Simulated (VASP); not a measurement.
# HfOs (P4/mmm) in VASP: a series of runs

HfOs is run at these levels: PBEsol; tasks: single point.

Program: VASP 6.6.1. These are calculated values, not measurements. Logs are shortened: lines on timing, memory, paths and dates and some standing lists are left out, and cuts for length are marked.

## Step 1: The cell of the first run

It takes space group P4/mmm (No. 123, tetragonal). Conventional cell: a = 3.636 Å, b = 3.636 Å, c = 2.571 Å, α = 90.00°, β = 90.00°, γ = 90.00°. Hf (site symmetry 4/mmm) has 2 Hf at 2.57 Å and 8 Os at 2.87 Å within 3.4 Å. Within 3.4 Å of Os (site symmetry 4/mmm) lie 2 Os at 2.57 Å and 8 Hf at 2.87 Å.

## Step 2: Single point, PBEsol

INCAR

```
PREC = Accurate
ENCUT = 520
EDIFF = 1E-6
ISMEAR = 0
SIGMA = 0.15
LREAL = False
LASPH = True
NELM = 100
ALGO = Fast
ISIF = 2
LWAVE = False
LCHARG = True
GGA = PS
LELF = True
LVHAR = True
NBANDS = 16
```

KPOINTS

```
Automatic mesh
0
Gamma
  16 16 16
```

POSCAR

```
HfOs
1.0
    3.6358376013      0.0000000000      0.0000000000
    0.0000000000      3.6358376013      0.0000000000
    0.0000000000      0.0000000000      2.5705371841
Hf Os
1 1
Direct
    0.0000000000      0.0000000000      0.0000000000
    0.5000000000      0.5000000000      0.5000000000
```

Potentials or basis: VASP PAW PBE potentials, release 64 (Hf_pv, Os).

On the command line:

```bash
cat potpaw_PBE.64/Hf_pv/POTCAR potpaw_PBE.64/Os/POTCAR > POTCAR
mpirun -np 1 vasp_std > vasp.out
```

OUTCAR:

```text
PREC = Accurate
   ENCUT = 520
   EDIFF = 1E-6
   ISMEAR = 0
   LREAL = False
   LASPH = True
   NELM = 100
   ISIF = 2
   GGA = PS

 ion  position               nearest neighbor table
   1  0.000  0.000  0.000-   2 2.87   2 2.87   2 2.87   2 2.87   2 2.87   2 2.87   2 2.87   2 2.87

   2  0.500  0.500  0.500-   1 2.87   1 2.87   1 2.87   1 2.87   1 2.87   1 2.87   1 2.87   1 2.87

  LATTYP: Found a simple tetragonal cell.
 ALAT       =     3.6358376013
 C/A-ratio  =     0.7070000000

  Lattice vectors:

 A1 = (   3.6358376013,   0.0000000000,   0.0000000000)
 A2 = (   0.0000000000,   3.6358376013,   0.0000000000)
 A3 = (   0.0000000000,   0.0000000000,   2.5705371841)

Analysis of symmetry for initial positions (statically):
=====================================================================
 Subroutine PRICEL returns:
 Original cell was already a primitive cell.

 Routine SETGRP: Setting up the symmetry group for a
 simple tetragonal supercell.

 Subroutine GETGRP returns: Found 16 space group operations
 (whereof 16 operations were pure point group operations)
 out of a pool of 16 trial point group operations.

The static configuration has the point symmetry D_4h.

Analysis of symmetry for dynamics (positions and initial velocities):
=====================================================================
 Subroutine PRICEL returns:
 Original cell was already a primitive cell.

 Routine SETGRP: Setting up the symmetry group for a
 simple tetragonal supercell.

 Subroutine GETGRP returns: Found 16 space group operations
 (whereof 16 operations were pure point group operations)
 out of a pool of 16 trial point group operations.

The dynamic configuration has the point symmetry D_4h.

 Subroutine INISYM returns: Found 16 space group operations
 (whereof 16 operations are pure point group operations),
 and found     1 'primitive' translations

----------------------------------------------------------------------------------------

                                     Primitive cell

  volume of cell :      33.9807

  direct lattice vectors                    reciprocal lattice vectors
     3.635837601  0.000000000  0.000000000     0.275039787  0.000000000  0.000000000
     0.000000000  3.635837601  0.000000000     0.000000000  0.275039787  0.000000000
     0.000000000  0.000000000  2.570537184     0.000000000  0.000000000  0.389023744

  length of vectors
     3.635837601  3.635837601  2.570537184     0.275039787  0.275039787  0.389023744

[... 70 lines left out ...]
 SYSTEM =  unknown system
   PREC   = accura    normal or accurate (medium, high low for compatibility)
   ISTART =      0    job   : 0-new  1-cont  2-samecut
   ICHARG =      2    charge: 1-file 2-atom 10-const
   ISPIN  =      1    spin polarized calculation?
   LNONCOLLINEAR =      F non collinear calculations
   LSORBIT =      F    spin-orbit coupling
   LASPH  =      T    aspherical Exc in radial PAW
   ENCUT  =  520.0 eV  38.22 Ry    6.18 a.u.   6.76  6.76  4.78*2*pi/ulx,y,z
   NELM   =    100;   NELMIN=  2; NELMDL= -5     # of ELM steps
   EDIFF  = 0.1E-05   stopping-criterion for ELM
   LREAL  =      F    real-space projection
[... 7 lines left out ...]
   TEBEG  =    0.0;   TEEND  =   0.0 temperature during run
   PSTRESS=    0.0 pullay stress
   NELECT =      18.0000    total number of electrons
   NUPDOWN=      -1.0000    fix difference up-down
   EMIN   =  10.00;   EMAX   =-10.00  energy-range for DOS
   EFERMI =   0.00;   METHOD = LEGACY
   ISMEAR =     0;   SIGMA  =   0.15  broadening in eV -4-tet -1-fermi 0-gaus
   EFERMI_NEDOS =   21; number of points for ismear=-14 and -15
   IALGO  =     68    algorithm
   IMIX   =      4    mixing-type and parameters
     AMIX     =   0.40;   BMIX     =  1.00
     AMIX_MAG =   1.60;   BMIX_MAG =  1.00
  volume/ion in A,a.u.               =      16.99       114.66
  Fermi-wavevector in a.u.,A,eV,Ry     =   1.324610  2.503150 23.872671  1.754592
  Thomas-Fermi vector in A             =   2.454132
   LORBIT       =      0    0 simple, 1 ext, 2 COOP (PROOUT), +10 PAW based schemes
   GGA     = PS    functional components
   LHFCALC =     F    Hartree Fock is set to
   AEXX    =    0.0000 exact exchange contribution
   IVDW    =     0    specifies the selected vdW correction
   LEPSILON=     F    determine dielectric tensor
   LRPA    =     F    only Hartree local field effects (RPA)
 non-spin polarized calculation
 RMM-DIIS sequential band-by-band and
 Gauss-broadening in eV      SIGMA  =   0.15
  energy-cutoff  :      520.00
  volume of cell :       33.98
 maximum number of plane-waves:       946
 NGX is ok and might be reduce to    28
   NGX = 13   NGY = 13   NGZ =  9

 number of electron      18.0000002 magnetization

 Free energy of the ion-electron system (eV)
  ---------------------------------------------------
  ext. energy  EPLUGINS =         0.00000000
  ---------------------------------------------------
  free energy    TOTEN  =       -22.48299889 eV

  energy without entropy =      -22.46303774  energy(sigma->0) =      -22.47301832

 E-fermi :   6.6838     XC(G=0): -12.8200

 val. band max:        6.6808348718   @ k =   0.3750   0.3750   0.0625
 cond. band min:       6.6844615135   @ k =   0.5000   0.3125   0.3750
 fundamental gap:      0.0036266417
 Fermi energy:         6.6838430470

 k-point     1 :       0.0000    0.0000    0.0000
  band No.  band energies     occupation
      1     -23.5000      2.00000
      2     -23.5000      2.00000
      3     -22.3047      2.00000
      4      -2.0820      2.00000
      5       1.4000      2.00000
      6       1.4283      2.00000
[... 433 lines left out ...]
      3     -22.3010      2.00000
      4       0.5773      2.00000
      5       1.8865      2.00000
      6       2.9424      2.00000
[... 8 lines left out ...]
     15      13.5600      0.00000
     16      18.7419      0.00000

 [... further k-points ...]
[... 5 lines left out ...]
  --------------------------------------------------------------------------------------
  -------------------------------------------------------------------------------------
  Total       -1.0371400     -1.0371400      6.3441399      0.0000000      0.0000000     -0.0000000
  in kB      -48.9007072    -48.9007072    299.1234713      0.0000000      0.0000000     -0.0000000
  external PRESSURE =      67.1073523 kB  Pullay stress =       0.0000000 kB

 VOLUME and BASIS-vectors are now :
 -----------------------------------------------------------------------------
  energy-cutoff  :      520.00
  volume of cell :       33.98
      direct lattice vectors                 reciprocal lattice vectors
     3.635837601  0.000000000  0.000000000     0.275039787  0.000000000  0.000000000
     0.000000000  3.635837601  0.000000000     0.000000000  0.275039787  0.000000000
     0.000000000  0.000000000  2.570537184     0.000000000  0.000000000  0.389023744

 POSITION                                       TOTAL-FORCE (eV/Angst)
 -----------------------------------------------------------------------------------
      0.00000      0.00000      0.00000         0.000000      0.000000      0.000000
      1.81792      1.81792      1.28527         0.000000      0.000000      0.000000
 -----------------------------------------------------------------------------------
    total drift:                               -0.000000      0.000000      0.000000

  FREE ENERGIE OF THE ION-ELECTRON SYSTEM (eV)
  ---------------------------------------------------
  free  energy   TOTEN  =       -22.4829988922 eV

  energy  without entropy=      -22.4630377407  energy(sigma->0) =      -22.47301832
```

OSZICAR:

```text
N       E                     dE             d eps       ncg     rms          rms(c)
DAV:   1     0.700661722146E+02    0.70066E+02   -0.92394E+03 12960   0.108E+03
DAV:   2    -0.203430609957E+02   -0.90409E+02   -0.82806E+02 15392   0.288E+02
DAV:   3    -0.234256680337E+02   -0.30826E+01   -0.29964E+01 16568   0.392E+01
DAV:   4    -0.234525104215E+02   -0.26842E-01   -0.26832E-01 15672   0.442E+00
DAV:   5    -0.234528770764E+02   -0.36665E-03   -0.36663E-03 16664   0.423E-01    0.618E+01
RMM:   6    -0.228672812819E+02    0.58560E+00   -0.11718E+00 13043   0.658E+00    0.284E+01
RMM:   7    -0.232379682436E+02   -0.37069E+00   -0.13779E+00 16937   0.807E+00    0.246E+01
RMM:   8    -0.224840298664E+02    0.75394E+00   -0.69315E-01 13100   0.609E+00    0.202E+00
RMM:   9    -0.224833597444E+02    0.67012E-03   -0.86017E-02 14106   0.257E+00    0.767E-01
RMM:  10    -0.224834121411E+02   -0.52397E-04   -0.14507E-02 16016   0.646E-01    0.550E-01
RMM:  11    -0.224830071322E+02    0.40501E-03   -0.26719E-03 14942   0.454E-01    0.399E-01
RMM:  12    -0.224829940130E+02    0.13119E-04   -0.71808E-04 17214   0.172E-01    0.627E-02
RMM:  13    -0.224829993466E+02   -0.53336E-05   -0.78577E-05 17349   0.513E-02    0.553E-02
RMM:  14    -0.224829991123E+02    0.23432E-06   -0.14321E-05 15780   0.231E-02    0.658E-02
RMM:  15    -0.224829988922E+02    0.22008E-06   -0.63761E-06 14385   0.178E-02
   1 F= -.22482999E+02 E0= -.22473018E+02  d E =-.199612E-01
```

Wall time 94 s (1 thread of Intel Xeon 6975P-C (Granite Rapids), shared host); peak memory 0.34 GiB.

Results:

```
Free energy            : -22.4830 eV
Pressure               : 6.7 GPa
Band gap on the k mesh : zero (bands 9 and 10 overlap by 3.17 eV)
```

Levels at points of the mesh, in eV from the Fermi level:
| k point | band 6 | band 7 | band 8 | band 9 | band 10 | band 11 | band 12 | band 13 |
| --- | --- | --- | --- | --- | --- | --- | --- | --- |
| (0.00, 0.00, 0.00) | -5.26 | -3.22 | -0.83 | 0.78 | 0.78 | 4.18 | 5.45 | 5.45 |
| (0.50, 0.00, 0.00) | -3.93 | -2.05 | -1.63 | -0.57 | 0.29 | 0.78 | 1.07 | 3.52 |
| (0.50, 0.50, 0.00) | -2.32 | -0.56 | -0.47 | -0.31 | -0.31 | 0.27 | 0.27 | 4.12 |
| (0.00, 0.00, 0.50) | -3.13 | -2.33 | -2.24 | -0.95 | -0.71 | -0.71 | 0.82 | 3.55 |
| (0.50, 0.00, 0.50) | -4.35 | -3.72 | -0.07 | 2.20 | 2.93 | 3.94 | 4.28 | 4.53 |
| (0.50, 0.50, 0.50) | -2.57 | -2.57 | -1.82 | -0.08 | 0.15 | 0.61 | 5.25 | 5.46 |

Caveat: the stress differs along the axes, from -5 to 30 GPa; the PAW data sets were made with another functional, which shifts forces and pressure a little; spin-orbit coupling is left out, which moves the levels of the heavy elements.

(Part 1 of 2 ends here.)
